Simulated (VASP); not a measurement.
A run of VASP 6.6.1:

Contents of INCAR:

```
PREC     = Accurate       # precision mode
ENCUT    = 520            # plane-wave cutoff, eV
EDIFF    = 1E-6           # SCF threshold, eV
ISMEAR   = -1             # smearing method
SIGMA    = 0.1            # smearing width, eV
LREAL    = Auto         
LASPH    = True           # aspherical terms in the spheres
NELM     = 100            # most SCF steps
ALGO     = Fast           # electronic algorithm
ISIF     = 2              # what is computed and relaxed
LWAVE    = False          # write WAVECAR
LCHARG   = True           # write CHGCAR
GGA      = PE             # functional
LELF     = True           # ELF
LVHAR    = True         
NBANDS   = 99             # bands
```

The input KPOINTS:

```
Automatic mesh
0
Gamma
  2 2 2
```

Contents of POSCAR:

```
Zr7P16
1.0
    6.5338370000      0.0000000000      0.0000000000
    0.0000000000      7.0649820000      0.0000000000
    0.0000000000      0.0000000000      8.7958210000
Zr P
7 16
Direct
    0.2882480845      0.1204720691      0.1519510231
    0.2194820593      0.3805344444      0.6623463574
    0.7168271875      0.3798840535      0.8356412665
    0.2728482513      0.6222021514      0.1679669243
    0.2265941131      0.8778312528      0.6608334799
    0.7753849690      1.1197629378      0.3418714410
    0.7199625580      0.8781654362      0.8413402228
    0.9036015132      0.1275125683      0.6465779601
    0.6101670427      0.3781760520      0.1453273094
    0.3996238351      0.1296344421      0.8491236918
    0.1195436923      0.3525485274      0.3582662721
    0.8838016620      0.1299655116      0.0436043435
    0.6071654374      0.3783681261      0.5357818218
    0.3683569088      0.1330805938      0.4526715585
    0.1048172766      0.3746499283      0.9604476944
    0.8902376965      0.6399097691      0.6471547113
    0.6080615418      0.8641608712      0.1477430020
    0.3965343794      0.6308287834      0.8588542218
    0.1135730812      0.8842263151      0.3536066730
    0.8659464569      0.6266331606      0.0618349327
    0.6410825676      0.8404962674      0.5357845504
    0.4080006893      0.6240521207      0.4581348347
    0.1074246266      0.8703808446      0.9602399821
```

Potentials or basis: VASP PAW PBE potentials, release 64 (Zr_sv, P).

The run is started by

```console
$ cat potpaw_PBE.64/Zr_sv/POTCAR potpaw_PBE.64/P/POTCAR > POTCAR
$ mpirun -np 1 vasp_std > vasp.out
```

Hardware: 1 thread of AMD EPYC 9R45 96-Core Processor (Zen 5), with other jobs on the host.

How long does it take, and how much memory?

Run time: 9.2 min on 1 thread of AMD EPYC 9R45 96-Core Processor (Zen 5), on a shared host, peak memory 0.51 GiB. Counts: scf iterations 24, k points 8.
